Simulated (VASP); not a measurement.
# NbAl3N in VASP: further runs

NbAl3N is run at these levels: PBE; tasks: single point.

Everything below comes from runs of VASP 6.6.1. Logs are shortened: lines on timing, memory, paths and dates and some standing lists are left out, and cuts for length are marked.

### Step 1. The cell of the first run

The cell holds a slab with vacuum, 10 atoms: a = 5.105 Å, b = 5.105 Å, c = 22.182 Å, α = 90.00°, β = 90.00°, γ = 64.50°.

### Step 2. Single point, PBE

INCAR reads:

```
ALGO = Normal
DIPOL = 0.5 0.5 0.306
EDIFF = 1E-6
ENCUT = 520
GGA = PE
GGA_COMPAT = False
IDIPOL = 3
ISIF = 2
ISMEAR = 0
LASPH = True
LCHARG = False
LDIPOL = True
LREAL = False
LWAVE = False
NBANDS = 38
NELM = 120
NELMDL = -8
PREC = Accurate
SIGMA = 0.1
```

KPOINTS reads:

```
k-points
0
Gamma
  6 6 1
```

POSCAR reads:

```
NbAl3N
1.0
    5.1050443420      0.0000000000      0.0000000000
    2.1979512388      4.6076553783      0.0000000000
    0.0000000000      0.0000000000     22.1818332812
Al Nb N
6 2 2
Direct
    0.5000000000      0.0000000000      0.1803277461
    0.0000000000      0.5000000000      0.1803277461
    0.0000000000      0.0000000000      0.2417303516
    0.0000000000      0.5000000000      0.3077292631
    0.5000000000      0.0000000000      0.3077292631
    0.5000000000      0.5000000000      0.3688528886
    0.5000000000      0.5000000000      0.2417303516
    0.0000000000      0.0000000000      0.3613157758
    0.0692963786      0.2500000000      0.4337708772
    0.4307036214      0.2500000000      0.4337708772
```

Potentials or basis: VASP PAW PBE potentials, release 64 (Al, Nb_sv, N).

Command:

```console
$ cat potpaw_PBE.64/Al/POTCAR potpaw_PBE.64/Nb_sv/POTCAR potpaw_PBE.64/N/POTCAR > POTCAR
$ mpirun -np 1 vasp_std > vasp.out
```

OUTCAR:

```text
EDIFF = 1E-6
   ENCUT = 520
   GGA = PE
   ISIF = 2
   ISMEAR = 0
   LASPH = True
   LREAL = False
   NELM = 120
   NELMDL = -8
   PREC = Accurate

 ion  position               nearest neighbor table
   1  0.500  0.000  0.180-   2 2.72   2 2.72   5 2.83   7 2.89   7 2.89   3 2.89   3 2.89
   2  0.000  0.500  0.180-   1 2.72   1 2.72   4 2.83   3 2.89   3 2.89   7 2.89   7 2.89
   3  0.000  0.000  0.242-   8 2.65   7 2.72   7 2.72   2 2.89   2 2.89   1 2.89   1 2.89   4 2.94
                             4 2.94   5 2.94   5 2.94
   4  0.000  0.500  0.308-   5 2.72   5 2.72   8 2.82   8 2.82   2 2.83   6 2.89   6 2.89   3 2.94
                             3 2.94   7 2.94   7 2.94
   5  0.500  0.000  0.308-   4 2.72   4 2.72   8 2.82   8 2.82   1 2.83   6 2.89   6 2.89   7 2.94
                             7 2.94   3 2.94   3 2.94
   6  0.500  0.500  0.369-  10 2.05   8 2.73   8 2.73   7 2.82   5 2.89   5 2.89   4 2.89   4 2.89

   7  0.500  0.500  0.242-   3 2.72   3 2.72   6 2.82   1 2.89   1 2.89   2 2.89   2 2.89   5 2.94
                             5 2.94   4 2.94   4 2.94
   8  0.000  0.000  0.361-   9 2.17   3 2.65   6 2.73   6 2.73   4 2.82   4 2.82   5 2.82   5 2.82

   9  0.069  0.250  0.434-   8 2.17
  10  0.431  0.250  0.434-   6 2.05

  LATTYP: Found a base centered orthorhombic cell.
 ALAT       =     5.4480894262
 B/A-ratio  =     1.5849700078
 C/A-ratio  =     4.0714884698

  Lattice vectors:

 A1 = (  -2.1979512388,  -4.6076553783,   0.0000000000)
 A2 = (   5.1050443420,   0.0000000000,   0.0000000000)
 A3 = (   0.0000000000,   0.0000000000,  22.1818332812)

Analysis of symmetry for initial positions (statically):
=====================================================================
 Subroutine PRICEL returns:
 Original cell was already a primitive cell.

 Routine SETGRP: Setting up the symmetry group for a
 base centered orthorhombic supercell.

 Subroutine GETGRP returns: Found  1 space group operations
 (whereof  1 operations were pure point group operations)
 out of a pool of  8 trial point group operations.

The static configuration has the point symmetry C_1 .

Analysis of symmetry for dynamics (positions and initial velocities):
=====================================================================
 Subroutine PRICEL returns:
 Original cell was already a primitive cell.

 Routine SETGRP: Setting up the symmetry group for a
 base centered orthorhombic supercell.

 Subroutine GETGRP returns: Found  1 space group operations
 (whereof  1 operations were pure point group operations)
 out of a pool of  8 trial point group operations.

The dynamic configuration has the point symmetry C_1 .

 Subroutine INISYM returns: Found  1 space group operations
 (whereof  1 operations are pure point group operations),
 and found     1 'primitive' translations

----------------------------------------------------------------------------------------

                                     Primitive cell

  volume of cell :     521.7674

  direct lattice vectors                    reciprocal lattice vectors
     5.105044342  0.000000000  0.000000000     0.195884684 -0.093441230  0.000000000
     2.197951239  4.607655378  0.000000000     0.000000000  0.217030120  0.000000000
     0.000000000  0.000000000 22.181833281     0.000000000  0.000000000  0.045081937

  length of vectors
     5.105044342  5.105044342 22.181833281     0.217030120  0.217030120  0.045081937

  position of ions in fractional coordinates (direct lattice)
     0.500000000  0.000000000  0.180327746
     1.000000000  0.500000000  0.180327746
     0.000000000  0.000000000  0.241730352
     1.000000000  0.500000000  0.307729263
     0.500000000  0.000000000  0.307729263
     0.500000000  0.500000000  0.368852889
     0.500000000  0.500000000  0.241730352
     0.000000000  0.000000000  0.361315776
     0.069296379  0.250000000  0.433770877
     0.430703621  0.250000000  0.433770877

  ion indices of the primitive-cell ions
   primitive index   ion index
                 1           1
                 2           2
                 3           3
                 4           4
                 5           5
                 6           6
                 7           7
                 8           8
                 9           9
                10          10

----------------------------------------------------------------------------------------

 KPOINTS: k-points

Automatic generation of k-mesh.
 Grid dimensions read from file:
 generate k-points for:    6    6    1

 Generating k-lattice:

  Cartesian coordinates                     Fractional coordinates (reciprocal lattice)
     0.032647447 -0.015573538  0.000000000     0.166666667 -0.000000000  0.000000000
     0.000000000  0.036171687  0.000000000     0.000000000  0.166666667  0.000000000
     0.000000000  0.000000000  0.045081937     0.000000000  0.000000000  1.000000000

  Length of vectors
     0.036171687  0.036171687  0.045081937

  Shift w.r.t. Gamma in fractional coordinates (k-lattice)
     0.000000000  0.000000000  0.000000000

 Subroutine IBZKPT returns following result:
 ===========================================

 Found     20 irreducible k-points:

 Following reciprocal coordinates:
            Coordinates               Weight
  0.000000  0.000000  0.000000      1.000000
  0.166667  0.000000  0.000000      2.000000
  0.000000 -0.166667  0.000000      2.000000
  0.333333 -0.000000  0.000000      2.000000
  0.000000 -0.333333  0.000000      2.000000
  0.500000 -0.000000  0.000000      1.000000
[... 12 lines left out ...]
 -0.333333  0.333333  0.000000      2.000000
  0.500000  0.500000  0.000000      1.000000
   k-points           NKPTS =     20   k-points in BZ     NKDIM =     20   number of bands    NBANDS=     38
   number of dos      NEDOS =    301   number of ions     NIONS =     10
   total plane-waves  NPLWV = 268800
   dimension x,y,z NGX =    40 NGY =   40 NGZ =  168
   dimension x,y,z NGXF=    80 NGYF=   80 NGZF=  336
   ions per type =               6   2   2
   NGX,Y,Z   is equivalent  to a cutoff of  13.03, 13.03, 12.59 a.u.
   NGXF,Y,Z  is equivalent  to a cutoff of  26.05, 26.05, 25.18 a.u.
 SYSTEM =  unknown system
   PREC   = accura    normal or accurate (medium, high low for compatibility)
   ISTART =      0    job   : 0-new  1-cont  2-samecut
   ICHARG =      2    charge: 1-file 2-atom 10-const
   ISPIN  =      1    spin polarized calculation?
   LNONCOLLINEAR =      F non collinear calculations
   LSORBIT =      F    spin-orbit coupling
   LASPH  =      T    aspherical Exc in radial PAW
   ENCUT  =  520.0 eV  38.22 Ry    6.18 a.u.   9.49  9.49 41.24*2*pi/ulx,y,z
   NELM   =    120;   NELMIN=  2; NELMDL= -8     # of ELM steps
   EDIFF  = 0.1E-05   stopping-criterion for ELM
   LREAL  =      F    real-space projection
   EDIFFG = 0.1E-04   stopping-criterion for IOM
   NSW    =      0    number of steps for IOM
   IBRION =     -1    ionic relax: 0-MD 1-quasi-New 2-CG
   NFREE  =      0    steps in history (QN), initial steepest desc. (CG)
   ISIF   =      2    stress and relaxation
   ISYM   =      2    0-nonsym 1-usesym 2-fastsym
   POTIM  = 0.5000    time-step for ionic-motion
   TEBEG  =    0.0;   TEEND  =   0.0 temperature during run
   PSTRESS=    0.0 pullay stress
   NELECT =      54.0000    total number of electrons
   NUPDOWN=      -1.0000    fix difference up-down
   EMIN   =  10.00;   EMAX   =-10.00  energy-range for DOS
   EFERMI =   0.00;   METHOD = LEGACY
   ISMEAR =     0;   SIGMA  =   0.10  broadening in eV -4-tet -1-fermi 0-gaus
   EFERMI_NEDOS =   21; number of points for ismear=-14 and -15
   IALGO  =     38    algorithm
   IMIX   =      4    mixing-type and parameters
     AMIX     =   0.40;   BMIX     =  1.00
     AMIX_MAG =   1.60;   BMIX_MAG =  1.00
  volume/ion in A,a.u.               =      52.18       352.11
  Fermi-wavevector in a.u.,A,eV,Ry     =   0.768624  1.452488  8.038082  0.590782
  Thomas-Fermi vector in A             =   1.869437
   LORBIT       =      0    0 simple, 1 ext, 2 COOP (PROOUT), +10 PAW based schemes
   GGA     = PE    functional components
   LHFCALC =     F    Hartree Fock is set to
   AEXX    =    0.0000 exact exchange contribution
   IVDW    =     0    specifies the selected vdW correction
   LEPSILON=     F    determine dielectric tensor
   LRPA    =     F    only Hartree local field effects (RPA)
 non-spin polarized calculation
 Gauss-broadening in eV      SIGMA  =   0.10
  energy-cutoff  :      520.00
  volume of cell :      521.77
 maximum number of plane-waves:     14096
 NGX is ok and might be reduce to    40
   NGX = 19   NGY = 19   NGZ = 83

 dipolmoment           0.000000      0.000000     -0.152895 electrons x Angstroem

 number of electron      53.9999998 magnetization

 dipolmoment           0.000000      0.000000      0.346107 electrons x Angstroem

 Free energy of the ion-electron system (eV)
  ---------------------------------------------------
  ext. energy  EPLUGINS =         0.00000000
  ---------------------------------------------------
  free energy    TOTEN  =       -52.90542497 eV

  energy without entropy =      -52.86579441  energy(sigma->0) =      -52.88560969

 E-fermi :  -1.4205     XC(G=0):  -4.0360

 val. band max:       -1.4246195186   @ k =  -0.3333   0.5000   0.0000
 cond. band min:      -1.4204056953   @ k =   0.1667   0.1667   0.0000
 fundamental gap:      0.0042138233
 Fermi energy:        -1.4204661673

 k-point     1 :       0.0000    0.0000    0.0000
  band No.  band energies     occupation
      1     -56.1632      2.00000
      2     -56.1315      2.00000
      3     -32.3543      2.00000
      4     -32.3274      2.00000
      5     -32.2805      2.00000
      6     -32.1856      2.00000
[... 30 lines left out ...]
     37       1.9197      0.00000
     38       2.0384      0.00000

 k-point     2 :       0.1667    0.0000    0.0000
  band No.  band energies     occupation
      1     -56.1631      2.00000
      2     -56.1315      2.00000
      3     -32.3534      2.00000
      4     -32.3299      2.00000
      5     -32.2794      2.00000
      6     -32.1871      2.00000
[... 30 lines left out ...]
     37       1.9836      0.00000
     38       2.2029      0.00000

 k-point     3 :       0.0000   -0.1667    0.0000
  band No.  band energies     occupation
      1     -56.1631      2.00000
      2     -56.1315      2.00000
      3     -32.3535      2.00000
      4     -32.3298      2.00000
      5     -32.2793      2.00000
      6     -32.1869      2.00000
[... 30 lines left out ...]
     37       2.0524      0.00000
     38       2.0832      0.00000

 k-point     4 :       0.3333   -0.0000    0.0000
  band No.  band energies     occupation
      1     -56.1630      2.00000
      2     -56.1315      2.00000
      3     -32.3513      2.00000
      4     -32.3349      2.00000
      5     -32.2775      2.00000
      6     -32.1894      2.00000
[... 30 lines left out ...]
     37       1.7718      0.00000
     38       2.3904      0.00000
[... 539 lines left out ...]
      4     -32.3301      2.00000
      5     -32.2800      2.00000
      6     -32.1889      2.00000
[... 30 lines left out ...]
     37       1.8146      0.00000
     38       2.3589      0.00000

 k-point    19 :      -0.3333    0.3333    0.0000
  band No.  band energies     occupation
      1     -56.1630      2.00000
      2     -56.1314      2.00000
      3     -32.3509      2.00000
      4     -32.3350      2.00000
      5     -32.2777      2.00000
      6     -32.1901      2.00000
[... 30 lines left out ...]
     37       1.7874      0.00000
     38       2.4416      0.00000

 k-point    20 :       0.5000    0.5000    0.0000
  band No.  band energies     occupation
      1     -56.1631      2.00000
      2     -56.1314      2.00000
      3     -32.3532      2.00000
      4     -32.3277      2.00000
      5     -32.2814      2.00000
      6     -32.1887      2.00000
[... 30 lines left out ...]
     37       2.2511      0.00000
     38       2.3783      0.00000

------------------------ aborting loop because EDIFF is reached ----------------------------------------

 vacuum level on the upper side and lower side of the slab       (xc-potential included)         1.167        -1.425

  FORCE on cell =-STRESS in cart. coord.  units (eV):
  Direction    XX          YY          ZZ          XY          YZ          ZX
  --------------------------------------------------------------------------------------
  -------------------------------------------------------------------------------------
  Total      -14.3223762     -5.2860179     -8.6201138     -0.8211328     -0.8616085     -0.1514776
  in kB      -43.9793407    -16.2316349    -26.4695549     -2.5214307     -2.6457184     -0.4651381
  external PRESSURE =     -28.8935102 kB  Pullay stress =       0.0000000 kB

 VOLUME and BASIS-vectors are now :
 -----------------------------------------------------------------------------
  energy-cutoff  :      520.00
  volume of cell :      521.77
      direct lattice vectors                 reciprocal lattice vectors
     5.105044342  0.000000000  0.000000000     0.195884684 -0.093441230  0.000000000
     2.197951239  4.607655378  0.000000000     0.000000000  0.217030120  0.000000000
     0.000000000  0.000000000 22.181833281     0.000000000  0.000000000  0.045081937

 POSITION                                       TOTAL-FORCE (eV/Angst)
 -----------------------------------------------------------------------------------
      2.55252      0.00000      4.00000         0.035380     -0.040098      0.767875
      1.09898      2.30383      4.00000         0.020399      0.049394      0.717015
      0.00000      0.00000      5.36202         0.167983      0.054578     -1.273118
      1.09898      2.30383      6.82600        -0.171538     -0.212682     -0.190777
      2.55252      0.00000      6.82600        -0.118043     -0.052391      0.067712
      3.65150      2.30383      8.18183        -0.630529     -0.551800      1.179175
      3.65150      2.30383      5.36202        -0.177590     -0.113250      0.074037
      0.00000      0.00000      8.01465         0.993136      1.614445      2.487659
      0.90325      1.15191      9.62183         3.040468     -1.337232     -2.495841
      2.74825      1.15191      9.62183        -3.159666      0.589036     -1.333736
 -----------------------------------------------------------------------------------
    total drift:                                0.000038      0.000080     -0.000808

  FREE ENERGIE OF THE ION-ELECTRON SYSTEM (eV)
  ---------------------------------------------------
  free  energy   TOTEN  =       -52.9054249655 eV

  energy  without entropy=      -52.8657944106  energy(sigma->0) =      -52.88560969

 vacuum level on the upper side and lower side of the slab         5.181         2.523
```

Wall time 34 min (1 thread of Oxide Virtual Turin-like, shared host); peak memory 0.73 GiB.

What came out:

```yaml
Free_energy: -52.9054 eV
Largest_force: 4.155 eV/Å
Band_gap_on_the_k_mesh: zero (bands 27 and 28 overlap by 0.33 eV)
```

Forces in eV/Å, atoms in the order of the input:
```
Al   0.035 -0.040  0.768
Al   0.020  0.049  0.717
Al   0.168  0.055 -1.273
Al  -0.172 -0.213 -0.191
Al  -0.118 -0.052  0.068
Al  -0.631 -0.552  1.179
Nb  -0.178 -0.113  0.074
Nb   0.993  1.614  2.488
N    3.040 -1.337 -2.496
N   -3.160  0.589 -1.334
```

Levels at points of the mesh, in eV from the Fermi level:
```
           k point  band 23  band 24  band 25  band 26  band 27  band 28  band 29  band 30  band 31  band 32
(0.00, 0.00, 0.00)    -1.44    -0.86    -0.79    -0.69    -0.47    -0.13     0.24     0.81     1.52     1.61
(0.50, 0.00, 0.00)    -1.14    -0.91    -0.82    -0.41    -0.12     0.07     0.35     0.77     0.83     1.61
(0.00, 0.50, 0.00)    -1.04    -0.84    -0.67    -0.35     0.08     0.44     0.63     0.72     1.02     1.72
(0.50, 0.50, 0.00)    -1.19    -0.88    -0.56    -0.43     0.10     0.20     0.49     0.56     0.92     1.31
```

### Step 3. Single point, PBE

INCAR reads:

```
SYSTEM = NbAl3N
  PREC = Accurate
  ENCUT = 520
  EDIFF = 1E-6
  ISMEAR = 0
  SIGMA = 0.1
  LREAL = .FALSE.
  LASPH = .TRUE.
  NELM = 120
  ALGO = Normal
  ISIF = 2
  LWAVE = .FALSE.
  LCHARG = .FALSE.
  LDIPOL = .TRUE.
  IDIPOL = 3
  DIPOL = 0.5 0.5 0.311
  GGA = PE
  NBANDS = 38
  GGA_COMPAT = .FALSE.
  NELMDL = -8
```

KPOINTS reads:

```
regular mesh
0
G
  6 6 1
  0 0 0
```

POSCAR, as its differences from that of step 2:

```diff
@@ -16,3 +16,3 @@
     0.0000000000      0.0000000000      0.3613157758
-    0.0692963786      0.2500000000      0.4337708772
-    0.4307036214      0.2500000000      0.4337708772
+    0.0692963786      0.2500000000      0.4626233166
+    0.4307036214      0.2500000000      0.4626233166
```

Potentials or basis: VASP PAW PBE potentials, release 64 (Al, Nb_sv, N).

Command:

```console
$ cat potpaw_PBE.64/Al/POTCAR potpaw_PBE.64/Nb_sv/POTCAR potpaw_PBE.64/N/POTCAR > POTCAR
$ mpirun -np 1 vasp_std > vasp.out
```

Wall time 24 min (1 thread of Oxide Virtual Turin-like, shared host); peak memory 0.75 GiB.

Results (log left out):

- Free energy: -50.3631 eV
- Largest force: 6.396 eV/Å
- Band gap on the k mesh: zero (bands 27 and 28 overlap by 0.21 eV)

Forces in eV/Å, atoms in the order of the input:
```
Al   0.014 -0.007  0.880
Al   0.006  0.026  0.840
Al   0.074  0.014 -1.037
Al  -0.113 -0.061 -0.056
Al   0.011 -0.069 -0.067
Al  -0.414 -0.567  1.110
Nb  -0.075 -0.109 -0.620
Nb   0.688  0.984  2.298
N    5.997 -0.787 -1.843
N   -6.189  0.577 -1.507
```

Levels at points of the mesh, in eV from the Fermi level:
```csv
k point,band 23,band 24,band 25,band 26,band 27,band 28,band 29,band 30,band 31,band 32
"(0.00, 0.00, 0.00)",-1.28,-1.13,-0.71,-0.55,-0.37,-0.01,0.32,0.78,1.21,1.58
"(0.50, 0.00, 0.00)",-0.99,-0.82,-0.57,-0.44,-0.14,-0.03,0.59,0.72,0.81,1.46
"(0.00, 0.50, 0.00)",-0.85,-0.57,-0.51,-0.40,0.01,0.27,0.51,0.66,0.80,1.53
"(0.50, 0.50, 0.00)",-1.08,-0.91,-0.58,-0.15,0.11,0.31,0.49,0.52,0.80,0.92
```

### Step 4. Single point, PBE

INCAR reads:

```
ALGO = Normal
DIPOL = 0.5 0.5 0.306
EDIFF = 1E-6
ENCUT = 520
GGA = PE
GGA_COMPAT = False
IDIPOL = 3
ISIF = 2
ISMEAR = 0
LASPH = True
LCHARG = False
LDIPOL = True
LREAL = False
LWAVE = False
NBANDS = 38
NELM = 120
NELMDL = -8
PREC = Accurate
SIGMA = 0.1
```

KPOINTS reads:

```
k-points
0
Gamma
  6 6 1
```

POSCAR, as its differences from that of step 3:

```diff
@@ -16,3 +16,3 @@
     0.0000000000      0.0000000000      0.3613157758
-    0.0692963786      0.2500000000      0.4626233166
-    0.4307036214      0.2500000000      0.4626233166
+   -0.0031809546      0.2500000000      0.4337708772
+    0.5031809546      0.2500000000      0.4337708772
```

Command:

```console
$ cat potpaw_PBE.64/Al/POTCAR potpaw_PBE.64/Nb_sv/POTCAR potpaw_PBE.64/N/POTCAR > POTCAR
$ mpirun -np 1 vasp_std > vasp.out
```

Run time: 29 min. Hardware: 1 thread of Oxide Virtual Turin-like, shared host; peak memory 0.73 GiB.

Results (log left out):

* Free energy: -52.5884 eV
* Largest force: 4.479 eV/Å
* Band gap on the k mesh: zero (bands 27 and 28 overlap by 0.08 eV)

Forces in eV/Å, atoms in the order of the input:
```
Al   0.013 -0.031  0.745
Al   0.017  0.050  0.711
Al   0.171  0.063 -1.442
Al  -0.136 -0.249 -0.231
Al  -0.031 -0.024  0.001
Al   0.092 -0.650  1.413
Nb  -0.004 -0.235  0.239
Nb   0.272  2.394  3.775
N   -1.578 -1.159 -3.245
N    1.183 -0.160 -1.966
```

Levels at points of the mesh, in eV from the Fermi level:
```csv
k point,band 25,band 26,band 27,band 28,band 29,band 30
"(0.00, 0.00, 0.00)",-0.80,-0.58,-0.44,0.09,0.20,0.84
"(0.50, 0.00, 0.00)",-0.75,-0.71,-0.25,-0.01,0.44,0.77
"(0.00, 0.50, 0.00)",-0.68,-0.32,0.01,0.37,0.67,0.76
"(0.50, 0.50, 0.00)",-0.77,-0.60,-0.22,0.28,0.40,0.62
```

### Step 5. Overview

| cell | gap on the mesh (eV) | largest force (eV/Å) |
| --- | --- | --- |
| as given, atomic positions A | none | 4.15 |
| as given, atomic positions B | none | 6.40 |
| as given, atomic positions C | none | 4.48 |

Alike in all rows: task single point; level PBE; potentials or basis VASP PAW PBE potentials, release 64 (Al, Nb_sv, N); no spin polarisation; k mesh 6 × 6 × 1; cutoff (eV) 520; smearing gaussian 0.1 eV.

Total energies depend on the potentials used, so only differences within one code and one set of settings carry meaning.
